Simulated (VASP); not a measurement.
# Na2S: vacancies and antisites compared, part 8 of 14

Aim: formation energies of the vacancies and antisites of Na2S, in the two limits of its composition. The start is a cell from a database of measured crystal structures.

VASP 6.6.1, plane waves and PAW; the level of theory is named at each step.

So far, formation energy of the neutral defect (eV): step 9 (this defect's formation energies, 35 atoms, defect vacancy …) 2.89.

The database entry behind the starting cell differs from later determinations by our own check (about 0.15 % long), so it need not match the best structure at ambient conditions.

### Step 10. Relaxing the defect, 35 atoms, charge 0

This step: PBE; plane waves and PAW (S, Na) (VASP 6.6.1).

System of this step: Na24S11. The cell holds 35 atoms: 11 S and 24 Na. Its edges and angles: a = 9.259 Å, b = 9.259 Å, c = 13.888 Å, α = 60.0°, β = 60.0°, γ = 60.0°. It derives from Na2S. Nearest the centre at fractional (0.000, 0.000, 0.000): Na23 at 2.77 Å, Na21 at 2.78 Å, Na24 at 2.81 Å, Na17 at 2.83 Å, Na30 at 2.84 Å, Na20 at 2.86 Å, Na27 at 2.87 Å, Na26 at 2.89 Å.

File INCAR:

```
SYSTEM = Na24S11
PREC = Normal
ENCUT = 300
EDIFF = 1E-05
NELM = 120
ISMEAR = 0
SIGMA = 0.05
LREAL = Auto
ALGO = Fast
GGA = PE
LORBIT = 11
LWAVE = True
LCHARG = .TRUE.
NCORE = 8
IBRION = 2
NSW = 50
ISIF = 2
EDIFFG = -0.03
POTIM = 0.4
MAXMIX = 40
ISYM = 0
```

File POSCAR:

```
Na24S11
1.0
    0.0000000000      6.5470000000      6.5470000000
    6.5470000000      0.0000000000      6.5470000000
    9.8205000000      9.8205000000      0.0000000000
S Na
11 24
Direct
    0.0000000000      0.0000000000      0.3333333300
    0.0000000000      0.0000000000      0.6666666700
    0.0000000000      0.5000000000      0.0000000000
    0.0000000000      0.5000000000      0.3333333300
    0.0000000000      0.5000000000      0.6666666700
    0.5000000000      0.0000000000      0.0000000000
    0.5000000000      0.0000000000      0.3333333300
    0.5000000000      0.0000000000      0.6666666700
    0.5000000000      0.5000000000      0.0000000000
    0.5000000000      0.5000000000      0.3333333300
    0.5000000000      0.5000000000      0.6666666700
    0.3750000000      0.3750000000      0.2500000000
    0.3750000000      0.3750000000      0.5833333300
    0.3750000000      0.3750000000      0.9166666700
    0.3750000000      0.8750000000      0.2500000000
    0.3750000000      0.8750000000      0.5833333300
    0.3747041000      0.8769335100      0.9208813600
    0.8750000000      0.3750000000      0.2500000000
    0.8750000000      0.3750000000      0.5833333300
    0.8691762700      0.3777916400      0.9169318700
    0.8773048800      0.8806653500      0.2448898700
    0.8750000000      0.8750000000      0.5833333300
    0.8758482700      0.8770539100      0.9201346400
    0.1317341300      0.1213986900      0.0790028500
    0.1250000000      0.1250000000      0.4166666700
    0.1286519500      0.1256326900      0.7455445100
    0.1299072600      0.6209565800      0.0861788000
    0.1250000000      0.6250000000      0.4166666700
    0.1250000000      0.6250000000      0.7500000000
    0.6241750600      0.1335648500      0.0815781000
    0.6250000000      0.1250000000      0.4166666700
    0.6250000000      0.1250000000      0.7500000000
    0.6250000000      0.6250000000      0.0833333300
    0.6250000000      0.6250000000      0.4166666700
    0.6250000000      0.6250000000      0.7500000000
```

File KPOINTS:

```
Automatic mesh
0
Gamma
2 2 1
0 0 0
```

Potentials, in the order of the species: S and Na (PBE family, release 64).

Launch:

```bash
> mpirun -np 8 vasp_std
```

Output:

```text
[... set-up lines as in an earlier step ...]
 entering main loop
       N       E                     dE             d eps       ncg     rms          rms(c)
DAV:   1     0.379640145995E+03    0.37964E+03   -0.21383E+04   504   0.689E+02
DAV:   2    -0.489217753712E+02   -0.42856E+03   -0.41370E+03   708   0.161E+02
DAV:   3    -0.118939158505E+03   -0.70017E+02   -0.69536E+02   640   0.674E+01
DAV:   4    -0.121919647903E+03   -0.29805E+01   -0.29743E+01   600   0.179E+01
[...]
RMM:  15    -0.112052884344E+03    0.13995E-03   -0.60412E-04   505   0.813E-02    0.876E-02
RMM:  16    -0.112052877608E+03    0.67359E-05   -0.59437E-04   505   0.615E-02    0.117E-02
RMM:  17    -0.112052872017E+03    0.55909E-05   -0.97147E-05   516   0.285E-02
   1 F= -.11205287E+03 E0= -.11205287E+03  d E =-.112053E+03
[... from here on, the cycles between the ionic steps are left out ...]
   2 F= -.11206301E+03 E0= -.11206301E+03  d E =-.101371E-01
   3 F= -.11208417E+03 E0= -.11208417E+03  d E =-.312932E-01
   4 F= -.11208638E+03 E0= -.11208638E+03  d E =-.335070E-01
   5 F= -.11209180E+03 E0= -.11209180E+03  d E =-.389235E-01
   6 F= -.11209607E+03 E0= -.11209607E+03  d E =-.427071E-02
   7 F= -.11209901E+03 E0= -.11209901E+03  d E =-.721108E-02
   8 F= -.11209934E+03 E0= -.11209934E+03  d E =-.754577E-02
   9 F= -.11210010E+03 E0= -.11210010E+03  d E =-.830387E-02
  10 F= -.11210136E+03 E0= -.11210136E+03  d E =-.126157E-02
 trial-energy change:   -0.001262  1 .order   -0.001233   -0.001660   -0.000806
 step:   6.3325(harm=  6.3325)  dis= 0.00790  next Energy=  -112.101712 (dE=-0.161E-02)
 reached required accuracy - stopping structural energy minimisation
 writing wavefunctions
```

It took 72 s on 8 MPI ranks of AMD EPYC 7R43, shared host; peak memory 0.82 GiB.

From OUTCAR (step 10):

```text
  Total        0.1741097      0.1629479      0.1043968     -0.0074885      0.0516983      0.0948171
  in kB        0.3313487      0.3101066      0.1986778     -0.0142515      0.0983871      0.1804467
  external PRESSURE =       0.2800444 kB  Pullay stress =       0.0000000 kB

 POSITION                                       TOTAL-FORCE (eV/Angst)
 -----------------------------------------------------------------------------------
      3.27579      3.27574      0.00696        -0.004884     -0.000338     -0.006488
     13.08885      6.54596      6.54854         0.004072     -0.001788      0.000731
      3.27614      0.00350      3.27933        -0.001309     -0.005624     -0.000462
      6.54806      9.82480      9.81584        -0.001598      0.004613      0.006542
      9.82171     13.08684      9.82770        -0.002080      0.003417     -0.001088
      9.82395     13.10007      3.28358        -0.007329     -0.012951     -0.015233
      3.28044      6.54797      3.27205        -0.006805     -0.005064      0.004210
      6.54116      9.82075      3.28313         0.009070      0.004624     -0.006939
      3.27888      3.27568      6.55314        -0.004223     -0.002144     -0.003545
      6.55155      6.55256      6.54690         0.000833     -0.005212      0.002920
      9.81823      9.81607      6.55080        -0.002866      0.001364      0.006090
      4.92665      4.92538      4.91721         0.000300      0.000611      0.000693
      8.18848      8.18680      4.92006        -0.000733      0.000836      0.000515
     11.44897     11.44557      4.92608        -0.006538     -0.000814      0.006378
[...]
-----------------------------------------------------------------------------------
    total drift:                               -0.012370     -0.005387     -0.020743

  FREE ENERGIE OF THE ION-ELECTRON SYSTEM (eV)
  ---------------------------------------------------
  free  energy   TOTEN  =      -112.1013609593 eV

  energy  without entropy=     -112.1013609593  energy(sigma->0) =     -112.10136096

[... 2 parts as in an earlier step ...]

[... 2 further parts left out ...]
[key lines of the parts left out:]
E-fermi :   2.5997
```

Relaxation path:

```csv
step,energy less that of the first step (eV),largest force (eV/Å)
1,0.0000,0.2355
2,-0.0101,0.2059
3,-0.0313,0.1189
4,-0.0335,0.1453
5,-0.0389,0.0926
6,-0.0432,0.0541
7,-0.0461,0.0529
8,-0.0465,0.0583
9,-0.0472,0.0400
10,-0.0485,0.0213
```

The atoms that moved most (Å):

```csv
atom,dx,dy,dz,length
Na24,0.089,0.017,0.010,0.091
Na17,-0.076,-0.019,0.018,0.081
Na21,0.026,0.045,-0.060,0.080
Na30,0.001,-0.006,-0.071,0.072
Na23,-0.053,-0.038,-0.018,0.068
Na20,-0.001,0.007,0.053,0.054
Na27,-0.028,-0.021,-0.035,0.050
Na12,0.016,0.015,0.007,0.023
```

The relaxed structure:

```xyz
35
Lattice="0.0000 6.5470 6.5470 6.5470 0.0000 6.5470 9.8205 9.8205 0.0000" Properties=species:S:1:pos:R:3 pbc="T T T"
S     3.2758    3.2757    0.0070
S     6.5418    6.5460    0.0015
S     3.2761    0.0035    3.2793
S     6.5481    3.2778    3.2688
S     9.8217    6.5398    3.2807
S     0.0035    3.2796    3.2836
S     3.2804    6.5480    3.2720
S     6.5412    9.8207    3.2831
S     3.2789    3.2757    6.5531
S     6.5515    6.5526    6.5469
S     9.8182    9.8161    6.5508
Na    4.9266    4.9254    4.9172
Na    8.1885    8.1868    4.9201
Na   11.4490   11.4456    4.9261
Na    8.1793    4.9162    8.1832
Na   11.4502    8.1862    8.1803
Na   14.7087   11.4776    8.2125
Na    4.9124    8.1809    8.1772
Na    8.1887   11.4537    8.1798
Na   11.4775   14.7024    8.2169
Na    8.1969    8.1937   11.4493
Na   11.4555   11.4574   11.4603
Na   14.7251   14.7320   11.4583
Na    1.6598    1.6554    1.6669
Na    4.9117    4.9102    1.6371
Na    8.1532    8.1548    1.6744
Na    4.8837    1.6759    4.8806
Na    8.1830    4.9048    4.9156
Na   11.4586    8.1864    4.9158
Na    1.6770    4.8814    4.8895
Na    4.9090    8.1846    4.9153
Na    8.1884   11.4621    4.9191
Na    4.9230    4.9250    8.1841
Na    8.1791    8.1807    8.1906
Na   11.4547   11.4459    8.1796
```

The run ended after 10 ionic steps, 0.048 eV below its first step, once the forces on the free atoms met EDIFFG = -0.03.

The 8 first neighbours (Na) lie 2.83 Å from the site in the perfect crystal and 2.87 Å on average after the relaxation (+1.4 %).

### Step 11. Partial density of one level, 35 atoms, charge 0, defect S vacancy

A level inside the host's gap should belong to the defect; its partial density shows whether it is localised there.

File INCAR:

```
SYSTEM = Na24S11
PREC = Normal
ENCUT = 300
EDIFF = 1E-05
NELM = 120
ISMEAR = 0
SIGMA = 0.05
LREAL = Auto
ALGO = Fast
GGA = PE
LWAVE = .FALSE.
LCHARG = .FALSE.
ISYM = 0
ISTART = 1
LPARD = .TRUE.
IBAND = 45
KPUSE = 1
LSEPB = .FALSE.
LSEPK = .FALSE.
NBANDS = 63
```

File POSCAR:

```
Na24S11
1.0
    0.0000000000      6.5470000000      6.5470000000
    6.5470000000      0.0000000000      6.5470000000
    9.8205000000      9.8205000000      0.0000000000
S Na
11 24
Direct
    0.0005279439      0.0005350142      0.3332098647
    0.0004321904      0.9998037662      0.6662728942
    0.0005111275      0.5003787096      0.0000161479
    0.9998913582      0.4993971740      0.3338435903
    0.9999111605      0.5011891157      0.6659968824
    0.5009698796      0.0005698126      0.9999715166
    0.4994329442      0.0003453420      0.3338099126
    0.5012001817      0.0002701436      0.6658916782
    0.5002245038      0.5007128489      0.0000721405
    0.5000695563      0.4999153526      0.3338528709
    0.5001254951      0.5004543552      0.6661323476
    0.3754343305      0.3756287174      0.2512507621
    0.3756202238      0.3758781960      0.5832299682
    0.3759493137      0.3764690995      0.9148445522
    0.3757516639      0.8741615405      0.2501079568
    0.3754582613      0.8740179935      0.5832748910
    0.3804390340      0.8739498612      0.9151172925
    0.8741167761      0.3748885348      0.2502978682
    0.8740536704      0.3753472922      0.5836063583
    0.8738246211      0.3812434764      0.9145674582
    0.8741547008      0.8746361421      0.2515772504
    0.8753713785      0.8750906847      0.5830964898
    0.8756097819      0.8745539534      0.9163911131
    0.1269670114      0.1276343211      0.0839248205
    0.1249129420      0.1251459491      0.4167190936
    0.1280000503      0.1277503062      0.7450514630
    0.1277560834      0.6177111237      0.0854875319
    0.1250544724      0.6257666475      0.4160754506
    0.1255234798      0.6253313295      0.7499187650
    0.6181400626      0.1286867028      0.0849738977
    0.6255476890      0.1252309964      0.4163835804
    0.6256851983      0.1256604521      0.7500376069
    0.6251803806      0.6248801882      0.0847139336
    0.6256475344      0.6254043774      0.4159226167
    0.6240069186      0.6253576995      0.7495014332
```

KPOINTS is that of step 10.

The run starts from files that an earlier step left in the folder.

Launch:

```bash
> mpirun -np 8 vasp_std
```

Output:

```text
[banner, memory and clock lines left out]
running    8 mpi-ranks, on    1 nodes
 distrk:  each k-point on    8 cores,    1 groups
 distr:  one band on    1 cores,    8 groups

 POSCAR found type information on POSCAR S Na
 POSCAR found :  2 types and      35 ions
|                                                                             |
|           W    W    AA    RRRRR   N    N  II  N    N   GGGG   !!!           |
|           W    W   A  A   R    R  NN   N  II  NN   N  G    G  !!!           |
|           W    W  A    A  R    R  N N  N  II  N N  N  G       !!!           |
|           W WW W  AAAAAA  RRRRR   N  N N  II  N  N N  G  GGG   !            |
|           WW  WW  A    A  R   R   N   NN  II  N   NN  G    G                |
|           W    W  A    A  R    R  N    N  II  N    N   GGGG   !!!           |
|                                                                             |
|     For optimal performance we recommend to set                             |
|       NCORE = 2 up to number-of-cores-per-socket                            |
|     NCORE specifies how many cores store one orbital (NPAR=cpu/NCORE).      |
|     This setting can greatly improve the performance of VASP for DFT.       |
|     The default, NCORE=1 might be grossly inefficient on modern             |
|     multi-core architectures or massively parallel machines. Do your        |
|     Unfortunately you need to use the default for GW and RPA                |
|     calculations (for HF NCORE is supported but not extensively tested      |
|     yet).                                                                   |
|                                                                             |

 LDA part: xc-table for (Slater+PW92), standard interpolation
|                                                                             |
|           W    W    AA    RRRRR   N    N  II  N    N   GGGG   !!!           |
|           W    W   A  A   R    R  NN   N  II  NN   N  G    G  !!!           |
|           W    W  A    A  R    R  N N  N  II  N N  N  G       !!!           |
|           W WW W  AAAAAA  RRRRR   N  N N  II  N  N N  G  GGG   !            |
|           WW  WW  A    A  R   R   N   NN  II  N   NN  G    G                |
|           W    W  A    A  R    R  N    N  II  N    N   GGGG   !!!           |
|                                                                             |
|     Your reciprocal lattice and k-lattice belong to different lattice       |
|     classes:                                                                |
|                                                                             |
|        The reciprocal lattice is body-centered orthorhombic,                |
|        whereas your k-lattice is base-centered monoclinic.                  |
|                                                                             |
|     Results are often still useful ...                                      |
|                                                                             |

|                                                                             |
|           W    W    AA    RRRRR   N    N  II  N    N   GGGG   !!!           |
|           W    W   A  A   R    R  NN   N  II  NN   N  G    G  !!!           |
|           W    W  A    A  R    R  N N  N  II  N N  N  G       !!!           |
|           W WW W  AAAAAA  RRRRR   N  N N  II  N  N N  G  GGG   !            |
|           WW  WW  A    A  R   R   N   NN  II  N   NN  G    G                |
|           W    W  A    A  R    R  N    N  II  N    N   GGGG   !!!           |
|                                                                             |
|     The number of bands has been changed from the values supplied in        |
|     The orbitals not found in the WAVECAR file will be initialized with     |
|     random numbers, which is usually adequate. For correlated               |
|     calculations, however, you should redo the groundstate calculation.     |
|     I found NBANDS = 63. Now, NBANDS = 64.                                  |
|                                                                             |

 found WAVECAR, reading the header
  number of bands has changed, file:    63 present:    64
  trying to continue reading WAVECAR, but it might fail
 POSCAR, INCAR and KPOINTS ok, starting setup
 FFT: planning ... GRIDC
 FFT: planning ... GRID_SOFT
 FFT: planning ... GRID
 reading WAVECAR
 random initialization beyond band           63
 the WAVECAR file was read successfully
Calculating partial charge density.
NBMOD not found, set to   1
Use   1 KPOINTS:           1

*****************************************************
* Parameters from pardens
*****************************************************

NBMOD is set to   1
Selected bands:    45
Selected     1 kpoints to calculate charge density.
Selected k-points:     1
Calculating partial charge density only with a part of the kpoint set.
This may change the weights of the k-points.
So I hope you know, what you are doing.
k-point no.    1; bands inside the range    1
  45
Finished calculating partial charge density.
VASP will stop now.
```

Run time: 4.2 s. Hardware: 8 MPI ranks.

OUTCAR, selected parts (step 11):

```text
   k-points           NKPTS =      4   k-points in BZ     NKDIM =      4   number of bands    NBANDS=     64

   NELECT =      90.0000    total number of electrons

[... 4 parts as in an earlier step ...]

[... 2 further parts left out ...]
```

Partial charge density in the ac plane at fractional y = 0.000, through the centre, with atoms of S within 0.45 Å of it. It is the smooth field of the valence electrons, not physical close to the nuclei.

Ten steps, logarithmic in the rise over the least value, from '0' (-0.03 × 1e-2 Å⁻³) to '9' (3.05 × 1e-2 Å⁻³), each cell a mean:
```
99999987653356642457889999
99999987764224542245678999
99999887654421111134566789
88888877654332211223445677
66777766432222222222222345
33455544223442112222211233
65223332136876411222212467
77631222126776421233322246
15541122212440233333333321
32221122222112444444444444
44333333333333344544444444
54444444433333344444444445
55444444444433333333334444
44444444454432222222222234
33344444444432211222112332
22223333332204652122212565
76521233221367875212221367
66531122221146775223443324
32211222222112222245555554
65543332222222233466777777
88765443211122344567888998
99887654312322245678899999
99998765423565225678999999
99999887532466523578899999
```
Columns run along a (9.3 Å), rows up along c (13.9 Å). Atoms in or near the plane, at fractional coordinates: S at (0.00, 0.33), S at (0.00, 0.67), S at (0.50, 0.00), S at (0.50, 0.33), S at (0.50, 0.67).

(Continued in part 9 of 14.)

[Lines on the potential files, build, host, timing and source positions are cut from VASP's logs without a mark.]

[Logs are printed without paths, hosts, clocks, repeated set-up lines and the standing remarks that a program may print on its own settings, such as how far it seeks lower states.]

[Hosts, paths, dates, database ids (printed as entryN), source tags and the programs' standing remarks are cut or masked in the printed files.]

[In band tables of VASP the shares of atoms and orbitals are scaled to a sum of 1 inside the atoms' spheres.]

[Runs that stopped without an error message from VASP are left out.]
